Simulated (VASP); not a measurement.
# BaAlGe (P-6m2) in VASP: electric field gradients with LDA

Aim: the electric field gradients of BaAlGe with LDA.

Everything below comes from runs of VASP 6.6.1. Logs are shortened: lines on timing, memory, paths and dates and some standing lists are left out, and cuts for length are marked.

## 1. The cell of the first run

Symmetry: P-6m2, No. 187, hexagonal system. The conventional cell has a = 4.353 Å, b = 4.353 Å, c = 5.228 Å, α = 90.00°, β = 90.00°, γ = 120.00°. Within 4.8 Å of Ba (site symmetry -6m2) lie 6 Al at 3.63 Å and 6 Ge at 3.63 Å and 6 Ba at 4.35 Å. Al (site symmetry -6m2) has 3 Ge at 2.51 Å within 3.3 Å. Ge (site symmetry -6m2) has 3 Al at 2.51 Å within 3.3 Å.

## 2. Electric field gradients, LDA

The input, INCAR:

```
SYSTEM = BaAlGe
PREC = Accurate ; ENCUT = 520
EDIFF = 1E-8 ; ISMEAR = -1
SIGMA = 0.05 ; LREAL = .FALSE.
LASPH = .TRUE. ; NELM = 60
ALGO = Normal ; ISIF = 2
LWAVE = .FALSE. ; LCHARG = .FALSE.
GGA = CA ; LEFG = .TRUE.
NBANDS = 20
```

The input, KPOINTS:

```
regular mesh
0
G
  8 8 6
  0 0 0
```

The input, POSCAR:

```
BaAlGe
1.0
    4.3526167746      0.0000000000      0.0000000000
   -2.1763083873      3.7694766997      0.0000000000
    0.0000000000      0.0000000000      5.2277673000
Ba Al Ge
1 1 1
Direct
    0.0000000000      0.0000000000      0.0000000000
    0.6666666667      0.3333333333      0.5000000000
    0.3333333333      0.6666666667      0.5000000000
```

Potentials or basis: VASP PAW LDA potentials, release 64 (Ba_sv, Al, Ge_d).

Launch:

```sh
cat potpaw_LDA.64/Ba_sv/POTCAR potpaw_LDA.64/Al/POTCAR potpaw_LDA.64/Ge_d/POTCAR > POTCAR
mpirun -np 1 vasp_std > vasp.out
```

OUTCAR:

```text
SYSTEM = BaAlGe
   PREC = Accurate
   ENCUT = 520
   EDIFF = 1E-8
   ISMEAR = -1
   LREAL = .FALSE.
   LASPH = .TRUE.
   NELM = 60
   ISIF = 2
   GGA = CA

 ion  position               nearest neighbor table
   1  0.000  0.000  0.000-   2 3.63   3 3.63   2 3.63   3 3.63   3 3.63   3 3.63   2 3.63   2 3.63
                             2 3.63   2 3.63   3 3.63   3 3.63
   2  0.667  0.333  0.500-   3 2.51   3 2.51   3 2.51   1 3.63   1 3.63   1 3.63   1 3.63   1 3.63
                             1 3.63
   3  0.333  0.667  0.500-   2 2.51   2 2.51   2 2.51   1 3.63   1 3.63   1 3.63   1 3.63   1 3.63
                             1 3.63

  LATTYP: Found a hexagonal cell.
 ALAT       =     4.3526167746
 C/A-ratio  =     1.2010630778

  Lattice vectors:

 A1 = (   4.3526167746,   0.0000000000,   0.0000000000)
 A2 = (  -2.1763083873,   3.7694766997,   0.0000000000)
 A3 = (   0.0000000000,   0.0000000000,   5.2277673000)

Analysis of symmetry for initial positions (statically):
=====================================================================
 Subroutine PRICEL returns:
 Original cell was already a primitive cell.

 Routine SETGRP: Setting up the symmetry group for a
 hexagonal supercell.

 Subroutine GETGRP returns: Found 12 space group operations
 (whereof 12 operations were pure point group operations)
 out of a pool of 24 trial point group operations.

The static configuration has the point symmetry D_3h.

Analysis of symmetry for dynamics (positions and initial velocities):
=====================================================================
 Subroutine PRICEL returns:
 Original cell was already a primitive cell.

 Routine SETGRP: Setting up the symmetry group for a
 hexagonal supercell.

 Subroutine GETGRP returns: Found 12 space group operations
 (whereof 12 operations were pure point group operations)
 out of a pool of 24 trial point group operations.

The dynamic configuration has the point symmetry D_3h.

 Subroutine INISYM returns: Found 12 space group operations
 (whereof 12 operations are pure point group operations),
 and found     1 'primitive' translations

----------------------------------------------------------------------------------------

                                     Primitive cell

  volume of cell :      85.7724

[... 125 lines left out ...]
   NGX = 17   NGY = 17   NGZ = 19

 number of electron      27.0000020 magnetization

 Free energy of the ion-electron system (eV)
  ---------------------------------------------------
  ext. energy  EPLUGINS =         0.00000000
  ---------------------------------------------------
  free energy    TOTEN  =       -13.15185045 eV

  energy without entropy =      -13.13857078  energy(sigma->0) =      -13.14521061

 E-fermi :   3.8488     XC(G=0):  -9.4565

 val. band max:        3.8351290793   @ k =   0.2500   0.1250   0.5000
 cond. band min:       3.8838589709   @ k =   0.2500   0.0000   0.0000
 fundamental gap:      0.0487298916
 Fermi energy:         3.8488141375

 k-point     1 :       0.0000    0.0000    0.0000
  band No.  band energies     occupation
      1     -24.0315      2.00000
      2     -20.4567      2.00000
      3     -20.4567      2.00000
      4     -20.4319      2.00000
      5     -20.4246      2.00000
      6     -20.4246      2.00000
[... 541 lines left out ...]
     19       8.7985      0.00000
     20       9.4238      0.00000

 [... further k-points ...]
[... 5 lines left out ...]
  --------------------------------------------------------------------------------------
  -------------------------------------------------------------------------------------
  Total       -1.3483967     -1.3483967     -1.6222839     -0.0000000      0.0000000      0.0000000
  in kB      -25.1872372    -25.1872372    -30.3032840     -0.0000000      0.0000000      0.0000000
  external PRESSURE =     -26.8925861 kB  Pullay stress =       0.0000000 kB

 VOLUME and BASIS-vectors are now :
 -----------------------------------------------------------------------------
  energy-cutoff  :      520.00
  volume of cell :       85.77
      direct lattice vectors                 reciprocal lattice vectors
     4.352616775  0.000000000  0.000000000     0.229746852  0.132644407  0.000000000
    -2.176308387  3.769476700  0.000000000     0.000000000  0.265288813  0.000000000
     0.000000000  0.000000000  5.227767300     0.000000000  0.000000000  0.191286249

 POSITION                                       TOTAL-FORCE (eV/Angst)
 -----------------------------------------------------------------------------------
      0.00000      0.00000      0.00000         0.000000     -0.000000      0.000000
      2.17631      1.25649      2.61388        -0.000000      0.000000      0.000000
     -0.00000      2.51298      2.61388        -0.000000     -0.000000      0.000000
 -----------------------------------------------------------------------------------
    total drift:                               -0.000000      0.000000     -0.000000

  FREE ENERGIE OF THE ION-ELECTRON SYSTEM (eV)
  ---------------------------------------------------
  free  energy   TOTEN  =       -13.1518504453 eV

  energy  without entropy=      -13.1385707765  energy(sigma->0) =      -13.14521061

 Electric field gradients (V/A^2)
---------------------------------------------------------------------
 ion       V_xx      V_yy      V_zz      V_xy      V_xz      V_yz
---------------------------------------------------------------------
   1      -2.851    -2.851     5.701    -0.000     0.000     0.000
   2      -1.447    -1.447     2.894     0.000     0.000     0.000
   3      -2.278    -2.278     4.556    -0.000     0.000     0.000
---------------------------------------------------------------------

 Electric field gradients after diagonalization (V/A^2)
 (convention: |V_zz| > |V_xx| > |V_yy|)
----------------------------------------------------------------------
 ion       V_xx      V_yy      V_zz     asymmetry (V_yy - V_xx)/ V_zz
----------------------------------------------------------------------
   1      -2.851    -2.851     5.701       0.000
   2      -1.447    -1.447     2.894       0.000
   3      -2.278    -2.278     4.556       0.000
----------------------------------------------------------------------

           NMR quadrupolar parameters

 Cq : quadrupolar parameter    Cq=e*Q*V_zz/h
 eta: asymmetry parameters     (V_yy - V_xx)/ V_zz
 Q  : nuclear electric quadrupole moment in mb (millibarn)
----------------------------------------------------------------------
 ion       Cq(MHz)       eta       Q (mb)
----------------------------------------------------------------------
   1       0.014       0.000       1.000
   2       0.007       0.000       1.000
   3       0.011       0.000       1.000
----------------------------------------------------------------------
```

OSZICAR:

```text
N       E                     dE             d eps       ncg     rms          rms(c)
DAV:   1     0.198293942366E+03    0.19829E+03   -0.12920E+04  1928   0.212E+03
DAV:   2     0.111283618205E+02   -0.18717E+03   -0.17997E+03  1712   0.536E+02
DAV:   3    -0.123392913833E+02   -0.23468E+02   -0.23229E+02  1864   0.119E+02
DAV:   4    -0.133167596332E+02   -0.97747E+00   -0.97553E+00  2160   0.253E+01
DAV:   5    -0.133506193476E+02   -0.33860E-01   -0.33854E-01  2204   0.437E+00    0.424E+00
DAV:   6    -0.131980988093E+02    0.15252E+00   -0.20510E-01  2384   0.197E+00    0.251E+00
DAV:   7    -0.131535222597E+02    0.44577E-01   -0.13195E-01  2312   0.237E+00    0.483E-01
DAV:   8    -0.131518892463E+02    0.16330E-02   -0.17026E-02  1924   0.684E-01    0.966E-02
DAV:   9    -0.131518480675E+02    0.41179E-04   -0.10132E-03  2112   0.298E-01    0.565E-02
DAV:  10    -0.131518510239E+02   -0.29564E-05   -0.59501E-05  2052   0.620E-02    0.203E-02
DAV:  11    -0.131518510708E+02   -0.46883E-07   -0.16565E-05  2156   0.466E-02    0.554E-03
DAV:  12    -0.131518504993E+02    0.57148E-06   -0.18305E-06  2268   0.643E-03    0.401E-03
DAV:  13    -0.131518504447E+02    0.54614E-07   -0.53642E-07  2144   0.645E-03    0.689E-04
DAV:  14    -0.131518504453E+02   -0.61209E-09   -0.18145E-08  1528   0.964E-04
   1 F= -.13151850E+02 E0= -.13145211E+02  d E =-.132797E-01
```

It took 24 s on 1 thread of Intel Xeon 6975P-C (Granite Rapids), shared host; peak memory 0.22 GiB.

Results:

| Quantity | Value |
| --- | --- |
| Free energy | -13.1519 eV |
| Pressure | -2.7 GPa |
| Band gap on the k mesh | zero (an odd number of electrons rules out a gap without spin polarisation) |
| Largest electric field gradient by atom | Ba +5.7; Al +2.9; Ge +4.6 V/Å² |

Stress tensor (GPa, compression positive):
```
-2.52  0.00  0.00
 0.00 -2.52  0.00
 0.00  0.00 -3.03
```

Levels at points of the mesh, in eV from the Fermi level:
```csv
k point,band 11,band 12,band 13,band 14,band 15,band 16,band 17,band 18
"(0.00, 0.00, 0.00)",-1.44,-1.11,-1.11,-0.67,0.25,2.81,2.81,3.81
"(0.50, 0.00, 0.00)",-5.64,-1.85,-1.75,-0.54,1.37,2.04,2.71,3.88
"(0.00, 0.00, 0.50)",-3.51,-0.83,-0.83,0.42,1.56,1.56,1.96,2.17
"(0.50, 0.00, 0.50)",-5.28,-2.31,-1.44,-0.55,0.95,3.05,3.94,5.05
```

Electric field gradients, principal values (V/Å²):
| atom | least | middle | greatest (by size) |
| --- | --- | --- | --- |
| 1 Ba | -2.851 | -2.851 | 5.701 |
| 2 Al | -1.447 | -1.447 | 2.894 |
| 3 Ge | -2.278 | -2.278 | 4.556 |

Caveat: without QUAD_EFG the Cq values of the log hold for a quadrupole moment of 1 mb, not for the nuclei; spin-orbit coupling is left out, which moves the levels of the heavy elements.

The gap in the log of VASP goes by the Fermi energy; the results here count the filled bands.